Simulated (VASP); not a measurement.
# A VASP study of EuCd2Sb2 (r2SCAN + rVV10 + U): structure first, properties next

What structure and properties does r2SCAN + rVV10 + U give EuCd2Sb2, and how near are they to the measured ones? The steps: full relaxation (r2SCAN + rVV10 + U), single point with fields (r2SCAN + rVV10 + U), band structure (r2SCAN + rVV10 + U), total and projected DOS (r2SCAN + rVV10 + U), band structure (r2SCAN + rVV10 + U + SOC), volume scan with r2SCAN + rVV10 + U, fit for r2SCAN + rVV10 + U and field gradients at the nuclei (r2SCAN + rVV10 + U). The start is a computed cell from the Materials Project.

Main program and level: VASP 6.6.1; r2SCAN with rVV10, DFT+U (Eu f 6 eV), spin-polarised from a ferromagnetic start (one magnetic atom a cell); plane waves and PAW (Eu, Cd, Sb), in the first sound run; inputs show where later runs differ.

**Measured values to reproduce.**

“Magnetic and electronic structure of the layered rare-earth pnictide EuCd2Sb2” (2018, arxiv:1806.00559) reports for EuCd2Sb2, trigonal layered, CaAl2Si2 type, by single-crystal X-ray diffraction (single crystal grown by chemical vapour transport with iodine, 300 K): lattice constant a 4.703 ± 0.0009 Å; lattice constant c 7.7267 ± 0.0018 Å.

Report form: the programs' logs are mostly left out.

## 1. The structure

Before any relaxation, the start is as follows. It takes space group P-3m1 (No. 164, trigonal). Conventional cell: a = 4.744 Å, b = 4.744 Å, c = 7.705 Å, α = 90.00°, β = 90.00°, γ = 120.00°. Nearest to Eu lie 6 Sb at 3.33 Å. Nearest to Cd lie 4 Sb at 2.89 to 3.00 Å. Nearest to Sb lie 4 Cd at 2.89 to 3.00 Å and 3 Eu at 3.33 Å. Farther neighbours are not listed.

## 2. Full relaxation (r2SCAN + rVV10 + U)

Properties are meant for the cell that this level of theory prefers, so cell and atoms are relaxed first (ISIF = 3) until forces and stress are small; EDIFFG sets the threshold. r2SCAN adds the kinetic-energy density, costs more than a GGA and is run with LASPH. LUSE_VDW switches on a nonlocal correlation term for dispersion. A Hubbard U penalises fractional filling of the localised shell, which semilocal functionals favour.

The input, INCAR:

```
SYSTEM = EuCd2Sb2
PREC = Accurate
ENCUT = 450
EDIFF = 1E-06
NELM = 150
ISMEAR = 1
SIGMA = 0.2
LREAL = .FALSE.
ALGO = Normal
METAGGA = R2SCAN
LUSE_VDW = .TRUE.
IVDW_NL = 2
BPARAM = 11.95
CPARAM = 0.0093
LASPH = .TRUE.
NBANDS = 34
ISPIN = 2
MAGMOM = 7 0 0 0 0
LDAU = .TRUE.
LDAUTYPE = 2
LDAUL = 3 -1 -1
LDAUU = 6 0 0
LDAUJ = 0 0 0
LDAUPRINT = 1
LMAXMIX = 6
AMIX = 0.2
BMIX = 1E-04
AMIX_MAG = 0.8
BMIX_MAG = 1E-04
LORBIT = 11
LWAVE = .FALSE.
LCHARG = .FALSE.
KPAR = 4
IBRION = 2
NSW = 60
ISIF = 3
EDIFFG = -0.01
```

The input, POSCAR:

```
EuCd2Sb2
1.0
    4.7439215846      0.0000000000      0.0000000000
   -2.3719607923      4.1083566058      0.0000000000
    0.0000000000      0.0000000000      7.7045181700
Eu Cd Sb
1 2 2
Direct
    0.0000000000      0.0000000000      0.0000000000
    0.6666666700      0.3333333300      0.3653041900
    0.3333333300      0.6666666700      0.6346958100
    0.6666666700      0.3333333300      0.7544120900
    0.3333333300      0.6666666700      0.2455879100
```

The input, KPOINTS:

```
Automatic mesh
0
Gamma
6 6 3
0 0 0
```

Potentials, in the order of the species: Eu, Cd and Sb (PBE family, release 64).

Run with:

```bash
mpirun -np 4 vasp_std
```

Elapsed: 35 min, on 4 MPI ranks of Intel Xeon 6975P-C (Granite Rapids), shared host; peak memory 2.7 GiB; 2.3 h of CPU time.

The cell holds one magnetic atom, so no antiferromagnetic order fits into it. Experiment finds antiferromagnetic order in this phase (below 7.4 K, arxiv:1806.00559), so this ferromagnetic run describes another state. The gap is read on the k-mesh alone, so it is an upper bound where the band edges lie off the mesh. The gap is under twice the smearing width, so the edge states are partly filled and the run can't tell a small gap from a semimetal. The PAW data sets were made with PBE, which is usual practice but a small mismatch for other functionals. Methfessel-Paxton smearing is not meant for a cell with a gap. The run keeps the 12 symmetry operations of its start, so it cannot find a distortion of lower symmetry.

The steps of the relaxation:

```tsv
step	energy less that of the first step (eV)	largest force (eV/Å)	pressure (GPa)	volume (Å³)
1	0.0000	0.0735	-0.51	150.16
2	-0.0028	0.0297	0.19	148.11
3	-0.0030	0.0305	0.05	148.53
4	-0.0030	0.0302	0.11	148.57
5	-0.0022	0.0509	-0.22	149.36
6	-0.0030	0.0321	-0.03	148.72
7	-0.0030	0.0298	-0.12	148.64
8	-0.0030	0.0296	-0.10	148.60
9	-0.0032	0.0294	0.05	148.54
10	-0.0034	0.0286	0.10	148.46
11	-0.0034	0.0266	0.19	148.29
12	-0.0034	0.0278	0.12	148.38
13	-0.0036	0.0252	0.09	148.52
14	-0.0038	0.0179	-0.04	148.97
15	-0.0038	0.0145	-0.09	148.94
16	-0.0039	0.0140	-0.12	148.88
17	-0.0035	0.0483	0.05	148.74
18	-0.0038	0.0179	0.02	148.86
19	-0.0038	0.0147	0.03	148.87
20	-0.0039	0.0137	0.02	148.87
21	-0.0039	0.0064	-0.03	148.95
```

```tsv
conventional cell, symmetrised	before	after	change
a (Å)	4.744	4.719	-0.5 %
b (Å)	4.744	4.719	-0.5 %
c (Å)	7.705	7.723	+0.2 %
volume (Å³/atom)	30.03	29.79	-0.8 %
```

The atoms that moved most (Å, as changes of fractional coordinates times the final cell):

```tsv
atom	dx	dy	dz	length
Cd2	0.000	0.000	0.013	0.013
Cd3	0.000	0.000	-0.013	0.013
Sb5	0.000	0.000	0.010	0.010
Sb4	0.000	0.000	-0.010	0.010
```

Final coordinates:

```
Eu Cd Sb
1.0
     4.71921    0.00000    0.00000
    -2.35961    4.08696    0.00000
     0.00000    0.00000    7.72288
Eu Cd Sb
1 2 2
Direct
  0.00000 0.00000 0.00000
  0.66667 0.33333 0.36705
  0.33333 0.66667 0.63295
  0.66667 0.33333 0.75316
  0.33333 0.66667 0.24684
```

This step gave:

* electrons: 51
* bands: 34
* irreducible k-points: 17
* symmetry operations: 12
* free energy (TOTEN): -132.1964 eV
* energy at zero smearing: -132.1965 eV
* Fermi energy: 4.100 eV
* pressure: -0.03252 GPa
* moment of the cell, from the last line of the log: 6.997 μB
* metallic: no
* valence top at k: 0, 0, 0
* conduction bottom at k: 0, 0, 0.3333
* least direct gap at k: 0, 0, 0
* SCF cycles over all ionic steps: 180
* gap on the k-mesh: 0.2021 eV
* least direct gap on the k-mesh: 0.2958 eV

Spin moment in the PAW sphere by atom:

```tsv
atom	spin moment in the PAW sphere (μB)
Eu1	6.67
Cd2	-0.01
Cd3	-0.01
Sb4	-0.03
Sb5	-0.03
```

It ends with a largest force of 0.006 eV/Å and a pressure of -0.03 GPa.

## 3. Single point with fields (r2SCAN + rVV10 + U)

A single point on the relaxed cell gives a clean self-consistent state, with density, ELF and potential written out.

INCAR, as its differences from that of step 2:

```diff
@@ -31,7 +31,5 @@
 LWAVE = .FALSE.
-LCHARG = .FALSE.
-KPAR = 4
-IBRION = 2
-NSW = 60
-ISIF = 3
-EDIFFG = -0.01
+LCHARG = .TRUE.
+ISIF = 2
+LELF = .TRUE.
+LVHAR = .TRUE.
```

The input, POSCAR:

```
EuCd2Sb2
1.0
    4.7192147267      0.0000000000      0.0000000000
   -2.3596073633      4.0869598392      0.0000000000
    0.0000000000      0.0000000000      7.7228826257
Eu Cd Sb
1 2 2
Direct
    0.0000000000      0.0000000000      0.0000000000
    0.6666666700      0.3333333300      0.3670511780
    0.3333333300      0.6666666700      0.6329488220
    0.6666666700      0.3333333300      0.7531574758
    0.3333333300      0.6666666700      0.2468425242
```

KPOINTS is that of step 2.

Run with:

```bash
mpirun -np 4 vasp_std
```

Wall time 1.8 min (4 MPI ranks); peak memory 1.2 GiB; 7.1 min of CPU time.

With spin, VASP writes an ELF for each channel.

This step gave:

```yaml
scf_cycles: 18
bands: 36
free_energy_toten: -132.1949 eV
energy_at_zero_smearing: -132.1950 eV
pressure: -0.04463 GPa
gap_on_the_k_mesh: 0.2020 eV
```

Valence electrons inside each PAW sphere by angular momentum. Sphere charges, by row:

```tsv
atom	s (e)	p (e)	d (e)	f (e)	tot (e)
Eu1	2.036	5.811	0.23	6.85	14.93
Cd2	0.461	0.311	9.525	0	10.3
Cd3	0.461	0.311	9.525	0	10.3
Sb4	1.099	1.4	0.015	0	2.514
Sb5	1.099	1.4	0.015	0	2.514
```

Spin density in the ac plane at fractional y = 0.333, with atoms of Cd and Sb within 0.2 Å of it.

Values in units of 1e-2 e/Å³, 22 rows by 14 columns, each cell a mean:
```
 0.8  1.1  1.2  1.1  0.8  0.5  0.3  0.1 -0.1 -0.1 -0.1  0.1  0.3  0.4
 0.6  0.8  0.8  0.8  0.6  0.4  0.2 -0.1 -0.4 -0.5 -0.4 -0.1  0.2  0.4
 0.4  0.5  0.5  0.5  0.4  0.3  0.1 -0.3 -0.7 -0.8 -0.7 -0.4  0.0  0.3
 0.2  0.3  0.3  0.3  0.2  0.1 -0.1 -0.5 -0.5 -0.4 -0.5 -0.5 -0.2  0.1
 0.1  0.1  0.1  0.1  0.1  0.0 -0.3 -0.4  0.0  0.4  0.1 -0.4 -0.3 -0.1
-0.1  0.0  0.0  0.0 -0.1 -0.2 -0.3 -0.3  0.1  0.4  0.2 -0.2 -0.3 -0.2
-0.1 -0.1  0.0 -0.1 -0.1 -0.2 -0.3 -0.3 -0.1  0.0  0.0 -0.2 -0.3 -0.3
-0.1 -0.1 -0.1 -0.1 -0.1 -0.2 -0.3 -0.2 -0.2 -0.1 -0.1 -0.2 -0.3 -0.2
-0.1 -0.1 -0.1 -0.1 -0.1 -0.1 -0.2 -0.2 -0.1 -0.1 -0.1 -0.2 -0.2 -0.2
-0.1  0.0  0.0  0.0 -0.1 -0.1 -0.1 -0.1 -0.1 -0.1 -0.1 -0.1 -0.1 -0.1
 0.0  0.0  0.0  0.0  0.0 -0.1 -0.1  0.0  0.0  0.0  0.0  0.0 -0.1 -0.1
-0.1  0.0  0.0  0.0 -0.1 -0.1 -0.1  0.0  0.0  0.0  0.0  0.0  0.0 -0.1
-0.1 -0.1 -0.1 -0.1 -0.1 -0.1 -0.1 -0.1 -0.1 -0.1 -0.1 -0.1 -0.1 -0.1
-0.1 -0.1 -0.1 -0.1 -0.1 -0.1 -0.1 -0.1  0.0  0.0  0.0  0.0 -0.1 -0.1
-0.2 -0.1 -0.1 -0.1 -0.2 -0.2 -0.2 -0.1  0.0  0.1  0.0 -0.1 -0.1 -0.2
-0.1 -0.1  0.0 -0.1 -0.1 -0.2 -0.2 -0.2 -0.1 -0.1 -0.1 -0.2 -0.2 -0.2
 0.0  0.1  0.1  0.1  0.0 -0.1 -0.1 -0.1 -0.2 -0.2 -0.2 -0.1 -0.1 -0.1
 0.2  0.3  0.4  0.3  0.2  0.1  0.0  0.0 -0.1 -0.1 -0.1 -0.1  0.0  0.1
 0.4  0.5  0.6  0.6  0.4  0.2  0.1  0.0  0.0  0.0  0.0  0.0  0.1  0.2
 0.5  0.8  1.0  0.9  0.6  0.4  0.2  0.1  0.1  0.0  0.1  0.1  0.2  0.3
 0.7  1.1  1.3  1.2  0.8  0.5  0.3  0.2  0.1  0.1  0.1  0.1  0.2  0.4
 0.9  1.2  1.4  1.3  0.9  0.6  0.3  0.2  0.1  0.0  0.0  0.1  0.3  0.4
```
Columns run along a (4.7 Å), rows up along c (7.7 Å). Atoms in or near the plane, at fractional coordinates: Cd at (0.67, 0.37), Sb at (0.67, 0.75).

Electrostatic potential energy in the ac plane at fractional y = 0.333, with atoms of Cd and Sb within 0.2 Å of it. With pseudopotentials it is smooth inside the atoms' cores, unlike the true potential.

Ten even steps from '_' (-71 eV) to '@' (3 eV), each cell a mean:
```
@@@@@@@@@@@@@@@@@@@@@@@@@@@@
@@@@@@@@@@@@@@@@@@@@@@@@@@@@
@@@@@@@@@@@@@@%%##****%%@@@@
@@@@@@@@@@@@@@++::__..++%%@@
@@@@@@@@@@@@%%::______..##@@
@@@@@@@@@@@@%%::______..**@@
@@@@@@@@@@@@%%==..____--%%@@
@@@@@@@@@@@@@@%%++==++##@@@@
@@@@@@@@@@@@@@@@@@%%%%@@@@@@
@@@@@@@@@@@@@@@@@@@@@@@@@@@@
@@@@@@@@@@@@@@@@%%%%%%@@@@@@
@@@@@@@@@@@@@@%%%%##%%%%@@@@
@@@@@@@@@@@@%%%%########%%@@
@@@@@@@@@@@@%%##########%%@@
@@@@@@@@@@@@%%##########%%@@
@@@@@@@@@@@@@@%%######%%@@@@
@@@@@@@@@@@@@@@@%%%%%%@@@@@@
@@@@@@@@@@@@@@@@@@@@@@@@@@@@
@@@@@@@@@@@@@@@@@@@@@@@@@@@@
@@@@@@@@@@@@@@@@@@@@@@@@@@@@
@@@@@@@@@@@@@@@@@@@@@@@@@@@@
@@@@@@@@@@@@@@@@@@@@@@@@@@@@
```
Columns run along a (4.7 Å; values clipped at the 3rd and 97th percentile), rows up along c (7.7 Å). Atoms in or near the plane, at fractional coordinates: Cd at (0.67, 0.37), Sb at (0.67, 0.75).

Valence density in the ac plane at fractional y = 0.333, with atoms of Cd and Sb within 0.2 Å of it. It is the smooth field of the valence electrons, not physical close to the nuclei.

Ten steps, logarithmic in the rise over the least value, from '_' (-0.3 e/Å³) to '@' (9.0 e/Å³), each cell a mean:
```
----------------------------
----------------======------
--------------============--
------------==============--
------------====--..::======
------------====--__::======
------------======----======
------------==============--
--------------==========----
------------------====------
----------------======------
--------------==******++==--
------------==**%%%%%%**==--
------------==##@@@@@@##++--
------------==**%%@@%%##==--
------------==++**####++==--
--------------==========----
----------------------------
----------------------------
----------------------------
----------------------------
----------------------------
```
Columns run along a (4.7 Å), rows up along c (7.7 Å). Atoms in or near the plane, at fractional coordinates: Cd at (0.67, 0.37), Sb at (0.67, 0.75).

In this run the pressure is -0.04 GPa, small enough to go on.

## 4. Band structure (r2SCAN + rVV10 + U)

This step: r2SCAN with rVV10, DFT+U (Eu f 6 eV), spin-polarised from a ferromagnetic start; plane waves and PAW (Eu, Cd, Sb) (VASP 6.6.1).

Levels along the symmetry lines show where the bands peak and cross; KPOINTS_OPT computes them in the converged potential.

INCAR, as its differences from that of step 3:

```diff
@@ -15,5 +15,5 @@
 LASPH = .TRUE.
-NBANDS = 34
+NBANDS = 43
 ISPIN = 2
-MAGMOM = 7 0 0 0 0
+MAGMOM = 6.668 -0.009 -0.009 -0.026 -0.026
 LDAU = .TRUE.
@@ -31,5 +31,3 @@
 LWAVE = .FALSE.
-LCHARG = .TRUE.
-ISIF = 2
-LELF = .TRUE.
-LVHAR = .TRUE.
+LCHARG = .FALSE.
+KPAR = 4
```

POSCAR is that of step 3.

KPOINTS is that of step 3.

The input, KPOINTS_OPT:

```
Line mode
16
Line-mode
Reciprocal
  0.00000000   0.00000000   0.00000000 GAMMA
  0.50000000   0.00000000   0.00000000 M

  0.50000000   0.00000000   0.00000000 M
  0.33333333   0.33333333   0.00000000 K

  0.33333333   0.33333333   0.00000000 K
  0.00000000   0.00000000   0.00000000 GAMMA

  0.00000000   0.00000000   0.00000000 GAMMA
  0.00000000   0.00000000   0.50000000 A

  0.00000000   0.00000000   0.50000000 A
  0.50000000   0.00000000   0.50000000 L

  0.50000000   0.00000000   0.50000000 L
  0.33333333   0.33333333   0.50000000 H

  0.33333333   0.33333333   0.50000000 H
  0.00000000   0.00000000   0.50000000 A

  0.50000000   0.00000000   0.50000000 L
  0.50000000   0.00000000   0.00000000 M

  0.33333333   0.33333333   0.00000000 K
  0.33333333   0.33333333   0.50000000 H
```

Run with:

```bash
mpirun -np 4 vasp_std
```

Run time: 13 min. Hardware: 4 MPI ranks; peak memory 2.7 GiB.

Spin-orbit coupling is off here; with elements this heavy it splits and shifts levels by tenths of an eV or more.

This step gave:

```yaml
bands: 43
pressure: -0.05094 GPa
least_gap_on_mesh_and_path: 0.1997 eV
least_direct_gap_on_mesh_and_path: 0.2719 eV
conduction_bottom_at_k: 0, 0, 0.2333
least_direct_gap_at_k: 0, 0, 0.06667
```

Spin up. Electronic bands along the path, in eV, zero at the valence-band top; v1 is the highest filled band, c1 the lowest empty one:

```tsv
point	v4	v3	v2	v1	c1	c2	c3	c4
Γ	-1.65	-0.08	0.00	0.00	0.30	0.89	1.69	1.97
0.47 of the way	-1.67	-1.63	-0.92	-0.92	0.98	1.67	2.43	2.78
M	-1.76	-1.72	-1.68	-1.60	0.35	2.25	2.35	3.81
0.53 of the way	-1.75	-1.75	-1.74	-1.68	1.70	2.23	2.27	2.89
K	-1.77	-1.74	-1.74	-1.71	1.98	2.33	2.33	3.30
0.47 of the way	-1.73	-1.70	-1.62	-0.96	1.42	2.21	2.43	2.85
Γ	-1.65	-0.08	0.00	0.00	0.30	0.89	1.69	1.97
0.47 of the way	-1.51	-1.04	-0.28	-0.28	0.20	1.48	2.04	2.04
A	-1.25	-1.25	-0.68	-0.68	0.21	1.55	2.00	2.00
0.53 of the way	-1.69	-1.67	-1.51	-1.01	1.10	1.41	2.19	2.59
L	-1.77	-1.75	-1.09	-1.00	0.77	1.35	1.43	2.04
0.47 of the way	-1.76	-1.74	-1.59	-1.22	1.08	1.67	2.28	2.43
H	-1.75	-1.74	-1.61	-1.61	1.54	1.54	2.87	3.59
0.47 of the way	-1.69	-1.63	-1.52	-1.50	1.23	1.69	2.32	2.92
A	-1.25	-1.25	-0.68	-0.68	0.21	1.55	2.00	2.00
jump to L	-1.77	-1.75	-1.09	-1.00	0.77	1.35	1.43	2.04
0.47 of the way	-1.77	-1.75	-1.48	-1.26	0.59	1.51	2.03	2.82
M	-1.76	-1.72	-1.68	-1.60	0.35	2.25	2.35	3.81
jump to K	-1.77	-1.74	-1.74	-1.71	1.98	2.33	2.33	3.30
0.47 of the way	-1.76	-1.73	-1.71	-1.71	1.97	1.97	2.38	3.49
H	-1.75	-1.74	-1.61	-1.61	1.54	1.54	2.87	3.59
```

Of the projections kept (Eu, Cd, Sb), the largest for each band there; the rest of the weight can lie on other orbitals:

```tsv
point	v4	v3	v2	v1	c1	c2	c3	c4
Γ	Sb 0.64	Sb 0.49	Sb 0.68	Sb 0.68	Cd 0.56	Sb 0.59	Eu 0.68	Eu 0.69
M	Eu 1.00	Eu 0.99	Sb 0.65	Eu 0.93	Cd 0.53	Eu 0.42	Sb 0.51	Eu 0.95
K	Eu 1.00	Eu 0.99	Eu 0.99	Eu 0.97	Eu 0.50	Eu 0.39	Eu 0.39	Eu 0.72
Γ	Sb 0.64	Sb 0.49	Sb 0.68	Sb 0.68	Cd 0.56	Sb 0.59	Eu 0.68	Eu 0.69
A	Sb 0.65	Sb 0.65	Sb 0.51	Sb 0.51	Cd 0.68	Cd 0.53	Eu 0.75	Eu 0.75
L	Eu 1.00	Eu 1.00	Eu 0.46	Sb 0.46	Eu 0.64	Cd 0.72	Cd 0.41	Cd 0.52
```

Spin down. The electronic bands at the labelled points (eV, zero at the valence-band top; v1 is the highest filled band, c1 the lowest empty one):

```tsv
point	v4	v3	v2	v1	c1	c2	c3	c4
Γ	-1.55	-0.36	-0.17	-0.17	0.32	1.02	2.15	2.48
0.47 of the way	-2.49	-1.89	-1.00	-0.97	1.17	1.93	2.75	3.22
M	-2.84	-2.29	-2.27	-1.57	0.59	2.48	2.61	4.42
0.53 of the way	-3.26	-2.69	-2.22	-1.81	1.93	2.57	2.61	3.33
K	-3.90	-2.36	-2.36	-2.01	2.31	2.68	2.68	3.87
0.47 of the way	-3.08	-2.46	-1.70	-1.02	1.78	2.28	2.90	3.20
Γ	-1.55	-0.36	-0.17	-0.17	0.32	1.02	2.15	2.48
0.47 of the way	-1.42	-1.19	-0.43	-0.43	0.20	1.58	2.57	2.57
A	-1.09	-1.09	-0.91	-0.91	0.25	1.56	2.53	2.53
0.53 of the way	-2.10	-1.99	-1.65	-1.09	1.30	1.68	2.48	2.73
L	-2.52	-2.50	-1.25	-1.17	1.15	1.37	1.74	2.16
0.47 of the way	-2.95	-2.48	-1.89	-1.37	1.41	1.88	2.33	2.72
H	-3.39	-2.82	-1.83	-1.83	1.81	1.81	3.56	3.94
0.47 of the way	-2.35	-2.05	-1.68	-1.59	1.50	2.01	2.87	3.15
A	-1.09	-1.09	-0.91	-0.91	0.25	1.56	2.53	2.53
jump to L	-2.52	-2.50	-1.25	-1.17	1.15	1.37	1.74	2.16
0.47 of the way	-2.68	-2.42	-1.69	-1.38	0.83	1.75	2.22	2.99
M	-2.84	-2.29	-2.27	-1.57	0.59	2.48	2.61	4.42
jump to K	-3.90	-2.36	-2.36	-2.01	2.31	2.68	2.68	3.87
0.47 of the way	-3.74	-2.32	-2.14	-2.14	2.28	2.28	2.75	3.97
H	-3.39	-2.82	-1.83	-1.83	1.81	1.81	3.56	3.94
```

Of the projections kept (Eu, Cd, Sb), the largest for each band there; the rest of the weight can lie on other orbitals:

```tsv
point	v4	v3	v2	v1	c1	c2	c3	c4
Γ	Sb 0.68	Sb 0.64	Sb 0.80	Sb 0.80	Cd 0.58	Sb 0.61	Eu 0.56	Eu 0.51
M	Sb 0.68	Sb 0.68	Sb 0.66	Sb 0.69	Cd 0.61	Sb 0.53	Sb 0.39	Eu 0.56
K	Sb 0.66	Sb 0.67	Sb 0.67	Sb 0.68	Cd 0.35	Sb 0.39	Sb 0.39	Eu 0.55
Γ	Sb 0.68	Sb 0.64	Sb 0.80	Sb 0.80	Cd 0.58	Sb 0.61	Eu 0.56	Eu 0.51
A	Sb 0.71	Sb 0.71	Sb 0.71	Sb 0.71	Cd 0.71	Cd 0.57	Eu 0.57	Eu 0.57
L	Sb 0.68	Sb 0.66	Sb 0.74	Sb 0.76	Eu 0.50	Cd 0.73	Cd 0.44	Cd 0.56
```

The path finds the gap of the mesh within 0.02 eV, so the mesh comes close to both band edges.

## 5. Total and projected DOS (r2SCAN + rVV10 + U)

Here the states are counted by energy and projected on the atoms. The mesh is finer than in the run before.

INCAR, as its differences from that of step 4:

```diff
@@ -5,3 +5,3 @@
 NELM = 150
-ISMEAR = 1
+ISMEAR = -5
 SIGMA = 0.2
@@ -33 +33,2 @@
 KPAR = 4
+NEDOS = 2001
```

POSCAR is that of step 4.

The input, KPOINTS:

```
Automatic mesh
0
Gamma
8 8 5
0 0 0
```

Run with:

```bash
mpirun -np 4 vasp_std
```

Elapsed: 5 min, on 4 MPI ranks; peak memory 3.2 GiB; 20 min of CPU time.

Numbers from this step:

```yaml
irreducible_k_points: 40
free_energy_toten: -132.2090 eV
fermi_energy: 4.008 eV
pressure: -0.05716 GPa
moment_of_the_cell_from_the_last_line_of_the_log: 7 μB
conduction_bottom_at_k: 0, 0, 0.2
least_direct_gap_at_k: 0, 0, 0
gap_on_the_k_mesh: 0.2016 eV
least_direct_gap_on_the_k_mesh: 0.2972 eV
```

The density of states has structure finer than the step of the table below, so its rows give means over 0.5 eV, whole bins alone (the curve runs from -8.61 to 3.68 eV). Peaks (eV: height): total up -8.32: 5.97, -1.93: 10.0, -1.73: 39.9; total down -8.29: 7.45, -4.45: 2.62, -2.45: 2.61, -1.53: 2.61; Eu f up -1.93: 6.59, -1.73: 37.7; Cd d up -8.32: 2.89; Cd d down -8.29: 3.62.

States under -8.6 eV and over 3.7 eV are left out, among them most of the Cd d (centred near -9.4 eV) states; flat bands give spikes narrower than the energy grid, so sums over such rows miss the true count of states. Density of states against energy, zero at the valence-band top; means over each step; values in states/eV/cell:

```tsv
energy (eV)	total up	total down	Eu f up	Cd d up	Cd d down	Sb s up	Sb s down
-8.0	0.0809	0.119	0	0.0395	0.0579	0.0220	0.0328
-7.5	0	0	0	0	0	0	0
-7.0	0	0	0	0	0	0	0
-6.5	0	0	0	0	0	0	0
-6.0	0	0	0	0	0	0	0
-5.5	7.4e-5	0	0	0	0	0	0
-5.0	1.25	1.11	0.00168	0.0246	0.0214	0.0238	0.0203
-4.5	1.82	1.91	0.00926	0.0505	0.0534	0.0919	0.101
-4.0	0.412	0.481	0.00456	0.0118	0.0136	0.0219	0.0308
-3.5	0.498	0.420	0.00743	0.00971	0.00864	0.00748	0.00747
-3.0	1.26	0.997	0.0320	0.0216	0.0172	0.0124	0.00985
-2.5	2.16	1.99	0.182	0.0412	0.0376	0.0140	0.0145
-2.0	5.88	1.74	3.82	0.0637	0.0513	0.00573	0.0107
-1.5	6.23	2.23	4.51	0.0590	0.0832	0.0124	0.00710
-1.0	1.17	0.898	0.263	0.0361	0.0381	0.00385	0.00187
-0.5	0.315	0.238	0.0395	0.0125	0.0113	7.6e-4	3.4e-4
0.0	0.0208	0.00159	0.00192	9.5e-4	4.2e-5	7.8e-5	1.8e-5
0.5	0.147	0.0553	8.5e-4	0.00362	0.00109	0.00636	0.00413
1.0	1.04	0.531	0.00512	0.0225	0.0134	0.0274	0.0172
1.5	1.90	1.38	0.0109	0.0316	0.0287	0.0660	0.0401
2.0	1.82	1.92	0.00952	0.0277	0.0336	0.0753	0.0842
2.5	2.06	1.86	0.0117	0.0361	0.0346	0.0578	0.0649
3.0	2.13	1.67	0.0106	0.0376	0.0347	0.0498	0.0420
```

The gap on this mesh is 0.20 eV.

(Continued in part 2 of 2.)

[Lines on the potential files, build, host, timing and source positions are cut from VASP's logs without a mark.]

[Logs are printed without paths, hosts, clocks, repeated set-up lines and the standing remarks that a program may print on its own settings, such as how far it seeks lower states.]

[Hosts, paths, dates, database ids (printed as entryN), source tags and the programs' standing remarks are cut or masked in the printed files.]

[A measured line is paired with the nearest computed mode of its activity, which favours agreement.]

[In band tables of VASP the shares of atoms and orbitals are scaled to a sum of 1 inside the atoms' spheres.]
